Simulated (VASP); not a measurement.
# Cu2Te (P6/mmm) in VASP: notebook

Cu2Te is run at these levels: BLYP+D3(BJ), LDA, PBEsol; tasks: single point, relaxation of cell and atoms.

Everything below comes from runs of VASP 6.6.1. Logs are shortened: lines on timing, memory, paths and dates and some standing lists are left out, and cuts for length are marked.

### 1 The cell of the first run

Symmetry: P6/mmm, No. 191, hexagonal system. The conventional cell has a = 4.201 Å, b = 4.201 Å, c = 8.001 Å, α = 90.00°, β = 90.00°, γ = 120.00°. Within 3.2 Å of Cu (site symmetry 3m) lie 4 Cu at 2.43 Å and 3 Te at 2.68 Å. Within 3.5 Å of Te (site symmetry 6mm) lie 6 Cu at 2.68 Å and 1 Te at 3.28 Å.

### 2 Single point, BLYP+D3(BJ)

INCAR reads:

```
SYSTEM = Cu2Te
PREC = Accurate
ENCUT = 520
EDIFF = 1E-7
ISMEAR = 0
SIGMA = 0.15
LREAL = .FALSE.
LASPH = .TRUE.
NELM = 100
ALGO = Normal
ISIF = 2
LWAVE = .FALSE.
LCHARG = .FALSE.
GGA = B5
ALDAX = 1.0
AGGAX = 1.0
AGGAC = 1.0
ALDAC = 0.0
IVDW = 12
VDW_S6 = 1.0
VDW_S8 = 2.6996
VDW_A1 = 0.4298
VDW_A2 = 4.2359
NBANDS = 37
```

KPOINTS reads:

```
regular mesh
0
G
  7 7 3
  0 0 0
```

POSCAR reads:

```
Cu2Te
1.0
    4.2007611741      0.0000000000      0.0000000000
   -2.1003805870      3.6379658920      0.0000000000
    0.0000000000      0.0000000000      8.0006593156
Cu Te
4 2
Direct
    0.6666666667      0.3333333333      0.1518078256
    0.3333333333      0.6666666667      0.1518078256
    0.3333333333      0.6666666667      0.8481921744
    0.6666666667      0.3333333333      0.8481921744
    0.0000000000      0.0000000000      0.2950421822
    0.0000000000      0.0000000000      0.7049578178
```

Potentials or basis: VASP PAW PBE potentials, release 64 (Cu, Te).

On the command line:

```bash
> cat potpaw_PBE.64/Cu/POTCAR potpaw_PBE.64/Te/POTCAR > POTCAR
> mpirun -np 1 vasp_std > vasp.out
```

OUTCAR:

```text
SYSTEM = Cu2Te
   PREC = Accurate
   ENCUT = 520
   EDIFF = 1E-7
   ISMEAR = 0
   LREAL = .FALSE.
   LASPH = .TRUE.
   NELM = 100
   ISIF = 2
   GGA = B5
   IVDW = 12
 IVDW          = 12

 ion  position               nearest neighbor table
   1  0.667  0.333  0.152-   2 2.43   2 2.43   2 2.43   4 2.43   5 2.68   5 2.68   5 2.68
   2  0.333  0.667  0.152-   1 2.43   1 2.43   1 2.43   3 2.43   5 2.68   5 2.68   5 2.68
   3  0.333  0.667  0.848-   4 2.43   4 2.43   4 2.43   2 2.43   6 2.68   6 2.68   6 2.68
   4  0.667  0.333  0.848-   3 2.43   3 2.43   3 2.43   1 2.43   6 2.68   6 2.68   6 2.68
   5  0.000  0.000  0.295-   1 2.68   2 2.68   2 2.68   1 2.68   1 2.68   2 2.68   6 3.28
   6  0.000  0.000  0.705-   3 2.68   4 2.68   3 2.68   4 2.68   4 2.68   3 2.68   5 3.28

  LATTYP: Found a hexagonal cell.
 ALAT       =     4.2007611741
 C/A-ratio  =     1.9045737151

  Lattice vectors:

 A1 = (   4.2007611741,   0.0000000000,   0.0000000000)
 A2 = (  -2.1003805870,   3.6379658920,   0.0000000000)
 A3 = (   0.0000000000,   0.0000000000,   8.0006593156)

Analysis of symmetry for initial positions (statically):
=====================================================================
 Subroutine PRICEL returns:
 Original cell was already a primitive cell.

 Routine SETGRP: Setting up the symmetry group for a
 hexagonal supercell.

 Subroutine GETGRP returns: Found 24 space group operations
 (whereof 24 operations were pure point group operations)
 out of a pool of 24 trial point group operations.

The static configuration has the point symmetry D_6h.

Analysis of symmetry for dynamics (positions and initial velocities):
=====================================================================
 Subroutine PRICEL returns:
 Original cell was already a primitive cell.

 Routine SETGRP: Setting up the symmetry group for a
 hexagonal supercell.

 Subroutine GETGRP returns: Found 24 space group operations
 (whereof 24 operations were pure point group operations)
 out of a pool of 24 trial point group operations.

The dynamic configuration has the point symmetry D_6h.

 Subroutine INISYM returns: Found 24 space group operations
 (whereof 24 operations are pure point group operations),
 and found     1 'primitive' translations

----------------------------------------------------------------------------------------

                                     Primitive cell

  volume of cell :     122.2679

  direct lattice vectors                    reciprocal lattice vectors
     4.200761174  0.000000000  0.000000000     0.238052095  0.137439441  0.000000000
    -2.100380587  3.637965892  0.000000000     0.000000000  0.274878883  0.000000000
     0.000000000  0.000000000  8.000659316     0.000000000  0.000000000  0.124989699

  length of vectors
     4.200761174  4.200761174  8.000659316     0.274878883  0.274878883  0.124989699

  position of ions in fractional coordinates (direct lattice)
     0.666666667  0.333333333  0.151807826
     0.333333333  0.666666667  0.151807826
     0.333333333  0.666666667  0.848192174
     0.666666667  0.333333333  0.848192174
     0.000000000  0.000000000  0.295042182
     0.000000000  0.000000000  0.704957818

  ion indices of the primitive-cell ions
   primitive index   ion index
                 1           1
                 2           2
                 3           3
                 4           4
                 5           5
                 6           6

----------------------------------------------------------------------------------------

 KPOINTS: regular mesh

Automatic generation of k-mesh.
 Grid dimensions read from file:
 generate k-points for:    7    7    3

 Generating k-lattice:

  Cartesian coordinates                     Fractional coordinates (reciprocal lattice)
     0.034007442  0.019634206  0.000000000     0.142857143  0.000000000  0.000000000
     0.000000000  0.039268412  0.000000000     0.000000000  0.142857143  0.000000000
     0.000000000  0.000000000  0.041663233     0.000000000  0.000000000  0.333333333

  Length of vectors
     0.039268412  0.039268412  0.041663233

  Shift w.r.t. Gamma in fractional coordinates (k-lattice)
     0.000000000  0.000000000  0.000000000

 Subroutine IBZKPT returns following result:
 ===========================================

 Found     16 irreducible k-points:

 Following reciprocal coordinates:
            Coordinates               Weight
  0.000000  0.000000  0.000000      1.000000
  0.142857  0.000000  0.000000      6.000000
  0.285714 -0.000000  0.000000      6.000000
  0.428571  0.000000  0.000000      6.000000
  0.142857  0.142857  0.000000      6.000000
  0.285714  0.142857  0.000000     12.000000
[... 8 lines left out ...]
  0.428571  0.142857  0.333333     12.000000
  0.285714  0.285714  0.333333     12.000000
   k-points           NKPTS =     16   k-points in BZ     NKDIM =     16   number of bands    NBANDS=     37
   number of dos      NEDOS =    301   number of ions     NIONS =      6
   total plane-waves  NPLWV =  61440
   dimension x,y,z NGX =    32 NGY =   32 NGZ =   60
   dimension x,y,z NGXF=    64 NGYF=   64 NGZF=  120
   ions per type =               4   2
   NGX,Y,Z   is equivalent  to a cutoff of  12.66, 12.66, 12.47 a.u.
   NGXF,Y,Z  is equivalent  to a cutoff of  25.33, 25.33, 24.93 a.u.
 SYSTEM =  Cu2Te
   PREC   = accura    normal or accurate (medium, high low for compatibility)
   ISTART =      0    job   : 0-new  1-cont  2-samecut
   ICHARG =      2    charge: 1-file 2-atom 10-const
   ISPIN  =      1    spin polarized calculation?
   LNONCOLLINEAR =      F non collinear calculations
   LSORBIT =      F    spin-orbit coupling
   LASPH  =      T    aspherical Exc in radial PAW
   ENCUT  =  520.0 eV  38.22 Ry    6.18 a.u.   7.81  7.81 14.88*2*pi/ulx,y,z
   NELM   =    100;   NELMIN=  2; NELMDL= -5     # of ELM steps
   EDIFF  = 0.1E-06   stopping-criterion for ELM
   LREAL  =      F    real-space projection
   EDIFFG = 0.1E-05   stopping-criterion for IOM
   NSW    =      0    number of steps for IOM
   IBRION =     -1    ionic relax: 0-MD 1-quasi-New 2-CG
   NFREE  =      0    steps in history (QN), initial steepest desc. (CG)
   ISIF   =      2    stress and relaxation
   ISYM   =      2    0-nonsym 1-usesym 2-fastsym
   POTIM  = 0.5000    time-step for ionic-motion
   TEBEG  =    0.0;   TEEND  =   0.0 temperature during run
   PSTRESS=    0.0 pullay stress
   NELECT =      56.0000    total number of electrons
   NUPDOWN=      -1.0000    fix difference up-down
   EMIN   =  10.00;   EMAX   =-10.00  energy-range for DOS
   EFERMI =   0.00;   METHOD = LEGACY
   ISMEAR =     0;   SIGMA  =   0.15  broadening in eV -4-tet -1-fermi 0-gaus
   EFERMI_NEDOS =   21; number of points for ismear=-14 and -15
   IALGO  =     38    algorithm
   IMIX   =      4    mixing-type and parameters
     AMIX     =   0.40;   BMIX     =  1.00
     AMIX_MAG =   1.60;   BMIX_MAG =  1.00
  volume/ion in A,a.u.               =      20.38       137.52
  Fermi-wavevector in a.u.,A,eV,Ry     =   1.261925  2.384692 21.666645  1.592453
  Thomas-Fermi vector in A             =   2.395359
   LORBIT       =      0    0 simple, 1 ext, 2 COOP (PROOUT), +10 PAW based schemes
   GGA     = B5    functional components
   LHFCALC =     F    Hartree Fock is set to
   AEXX    =    0.0000 exact exchange contribution
   IVDW    =    12    specifies the selected vdW correction
   LEPSILON=     F    determine dielectric tensor
   LRPA    =     F    only Hartree local field effects (RPA)
 non-spin polarized calculation
 Gauss-broadening in eV      SIGMA  =   0.15
  energy-cutoff  :      520.00
  volume of cell :      122.27
 maximum number of plane-waves:      3311
 NGX is ok and might be reduce to    32
   NGX = 15   NGY = 15   NGZ = 29

 number of electron      56.0000016 magnetization

 Free energy of the ion-electron system (eV)
  ---------------------------------------------------
  ext. energy  EPLUGINS =         0.00000000
  ---------------------------------------------------
  free energy    TOTEN  =       -16.33929372 eV

  energy without entropy =      -16.29925422  energy(sigma->0) =      -16.31927397

 E-fermi :   6.4133     XC(G=0):  -9.5541

 val. band max:        6.3704532974   @ k =   0.2857  -0.0000   0.0000
 cond. band min:       6.4395670856   @ k =   0.2857   0.2857   0.0000
 fundamental gap:      0.0691137882
 Fermi energy:         6.4132598779

 k-point     1 :       0.0000    0.0000    0.0000
  band No.  band energies     occupation
      1      -6.2254      2.00000
      2      -5.5744      2.00000
      3       0.2923      2.00000
      4       2.2145      2.00000
      5       2.2145      2.00000
      6       2.4106      2.00000
[... 29 lines left out ...]
     36      12.2979      0.00000
     37      13.5343      0.00000

 k-point     2 :       0.1429    0.0000    0.0000
  band No.  band energies     occupation
      1      -6.0902      2.00000
      2      -5.4444      2.00000
      3       0.3762      2.00000
      4       1.8628      2.00000
      5       1.9802      2.00000
      6       2.1998      2.00000
[... 29 lines left out ...]
     36      12.1883      0.00000
     37      13.2247      0.00000

 k-point     3 :       0.2857   -0.0000    0.0000
  band No.  band energies     occupation
      1      -5.7486      2.00000
      2      -5.1179      2.00000
      3       0.3361      2.00000
      4       1.3148      2.00000
      5       1.5881      2.00000
      6       2.1415      2.00000
[... 29 lines left out ...]
     36      12.8008      0.00000
     37      13.3222      0.00000

 k-point     4 :       0.4286    0.0000    0.0000
  band No.  band energies     occupation
      1      -5.4220      2.00000
      2      -4.8087      2.00000
      3      -0.0349      2.00000
      4       0.7703      2.00000
      5       1.8077      2.00000
      6       2.0783      2.00000
[... 29 lines left out ...]
     36      13.3858      0.00000
     37      14.1056      0.00000
[... 363 lines left out ...]
      1      -5.4484      2.00000
      2      -4.9693      2.00000
      3       0.3587      2.00000
      4       0.8843      2.00000
      5       1.9991      2.00000
      6       2.0847      2.00000
[... 29 lines left out ...]
     36      12.9910      0.00000
     37      13.4070      0.00000

 k-point    15 :       0.4286    0.1429    0.3333
  band No.  band energies     occupation
      1      -5.2861      2.00000
      2      -4.7856      2.00000
      3       0.1835      2.00000
      4       0.6530      2.00000
      5       1.8791      2.00000
      6       2.0318      2.00000
[... 29 lines left out ...]
     36      14.5129      0.00000
     37      14.7433      0.00000

 k-point    16 :       0.2857    0.2857    0.3333
  band No.  band energies     occupation
      1      -5.2533      2.00000
      2      -4.7507      2.00000
      3       0.5307      2.00000
      4       0.9607      2.00000
      5       1.4053      2.00000
      6       1.6582      2.00000
[... 29 lines left out ...]
     36      12.6728      0.00000
     37      13.4787      0.00000

------------------------ aborting loop because EDIFF is reached ----------------------------------------

 Edisp (eV)   -6.13306

 E8    (eV) :    -4.5284

  FORCE on cell =-STRESS in cart. coord.  units (eV):
  Direction    XX          YY          ZZ          XY          YZ          ZX
  --------------------------------------------------------------------------------------
  -------------------------------------------------------------------------------------
  Total       0.33608     0.33608     0.07850     0.00000    -0.00000     0.00000
  in kB       4.40391     4.40391     1.02865     0.00000    -0.00000     0.00000
  external pressure =        3.28 kB  Pullay stress =        0.00 kB

 VOLUME and BASIS-vectors are now :
 -----------------------------------------------------------------------------
  energy-cutoff  :      520.00
  volume of cell :      122.27
      direct lattice vectors                 reciprocal lattice vectors
     4.200761174  0.000000000  0.000000000     0.238052095  0.137439441  0.000000000
    -2.100380587  3.637965892  0.000000000     0.000000000  0.274878883  0.000000000
     0.000000000  0.000000000  8.000659316     0.000000000  0.000000000  0.124989699

 POSITION                                       TOTAL-FORCE (eV/Angst)
 -----------------------------------------------------------------------------------
      2.10038      1.21266      1.21456         0.000000     -0.000000     -0.002142
     -0.00000      2.42531      1.21456        -0.000000      0.000000     -0.002142
     -0.00000      2.42531      6.78610        -0.000000      0.000000      0.002142
      2.10038      1.21266      6.78610         0.000000     -0.000000      0.002142
      0.00000      0.00000      2.36053        -0.000000     -0.000000      0.035950
      0.00000      0.00000      5.64013        -0.000000     -0.000000     -0.035950
 -----------------------------------------------------------------------------------
    total drift:                               -0.000000      0.000000      0.000000

  FREE ENERGIE OF THE ION-ELECTRON SYSTEM (eV)
  ---------------------------------------------------
  free  energy   TOTEN  =       -22.4723582248 eV

  energy  without entropy=      -22.4323187268  energy(sigma->0) =      -22.45233848
```

It took 73 s on 1 thread of Intel Xeon 6975P-C (Granite Rapids), shared host; peak memory 0.26 GiB.

Results:

| Property | Result |
| --- | --- |
| Free energy | -22.4724 eV |
| Pressure | 0.3 GPa |
| Largest force | 0.036 eV/Å |
| Band gap on the k mesh | zero (bands 28 and 29 overlap by 1.06 eV) |
| Dispersion energy per atom | -1.022 eV |

Forces in eV/Å, atoms in the order of the input:
```
Cu   0.000  0.000 -0.002
Cu   0.000  0.000 -0.002
Cu   0.000  0.000  0.002
Cu   0.000  0.000  0.002
Te   0.000  0.000  0.036
Te   0.000  0.000 -0.036
```

Stress tensor (GPa, compression positive):
```
0.44 0.00 0.00
0.00 0.44 0.00
0.00 0.00 0.10
```

Levels at points of the mesh, in eV from the Fermi level:
| k point | band 26 | band 27 | band 28 | band 29 | band 30 | band 31 |
| --- | --- | --- | --- | --- | --- | --- |
| (0.00, 0.00, 0.00) | 0.21 | 0.21 | 0.75 | 0.75 | 2.20 | 2.35 |

Caveat: the PAW data sets were made with another functional, which shifts forces and pressure a little; spin-orbit coupling is left out, which moves the levels of the heavy elements.

### 3 Single point, LDA

This run uses another cell than the first one, of 20.84 Å³/atom.

INCAR reads:

```
PREC = Accurate
ENCUT = 520
EDIFF = 1E-6
ISMEAR = 0
SIGMA = 0.15
LREAL = F
LASPH = T
NELM = 80
ALGO = Normal
ISIF = 2
LWAVE = F
LCHARG = T
LELF = T
LVHAR = T
NBANDS = 37
```

KPOINTS reads:

```
Automatic mesh
0
Gamma
  7 7 3
```

POSCAR reads:

```
Cu2Te
1.0
    4.1525158820      0.0000000000      0.0000000000
   -2.0762579410      3.5961842435      0.0000000000
    0.0000000000      0.0000000000      8.3738934403
Cu Te
4 2
Direct
    0.6666666667      0.3333333333      0.1464583136
    0.3333333333      0.6666666667      0.1464583136
    0.3333333333      0.6666666667      0.8535416864
    0.6666666667      0.3333333333      0.8535416864
    0.0000000000      0.0000000000      0.2692907939
    0.0000000000      0.0000000000      0.7307092061
```

Potentials or basis: VASP PAW LDA potentials, release 64 (Cu, Te).

On the command line:

```bash
> cat potpaw_LDA.64/Cu/POTCAR potpaw_LDA.64/Te/POTCAR > POTCAR
> mpirun -np 1 vasp_std > vasp.out
```

Wall time 40 s (1 thread of Intel Xeon 6975P-C (Granite Rapids), shared host); peak memory 0.23 GiB.

The run converged. Its results:

- Free energy: -25.5505 eV
- Pressure: 0.4 GPa
- Largest force: 0.010 eV/Å
- Band gap on the k mesh: zero (bands 28 and 29 overlap by 1.14 eV)

Forces on the atoms (eV/Å):
```
Cu   0.000  0.000  0.010
Cu   0.000  0.000  0.010
Cu   0.000  0.000 -0.010
Cu   0.000  0.000 -0.010
Te   0.000  0.000  0.010
Te   0.000  0.000 -0.010
```

Stress tensor (GPa, compression positive):
```
0.44 0.00 0.00
0.00 0.44 0.00
0.00 0.00 0.18
```

Levels at points of the mesh, in eV from the Fermi level:
```tsv
k point	band 24	band 25	band 26	band 27	band 28	band 29	band 30	band 31	band 32	band 33
(0.00, 0.00, 0.00)	-0.71	-0.13	0.50	0.50	0.75	0.75	2.04	2.18	3.02	3.02
```

Caveat: spin-orbit coupling is left out, which moves the levels of the heavy elements.

[end of part 1 of 3]
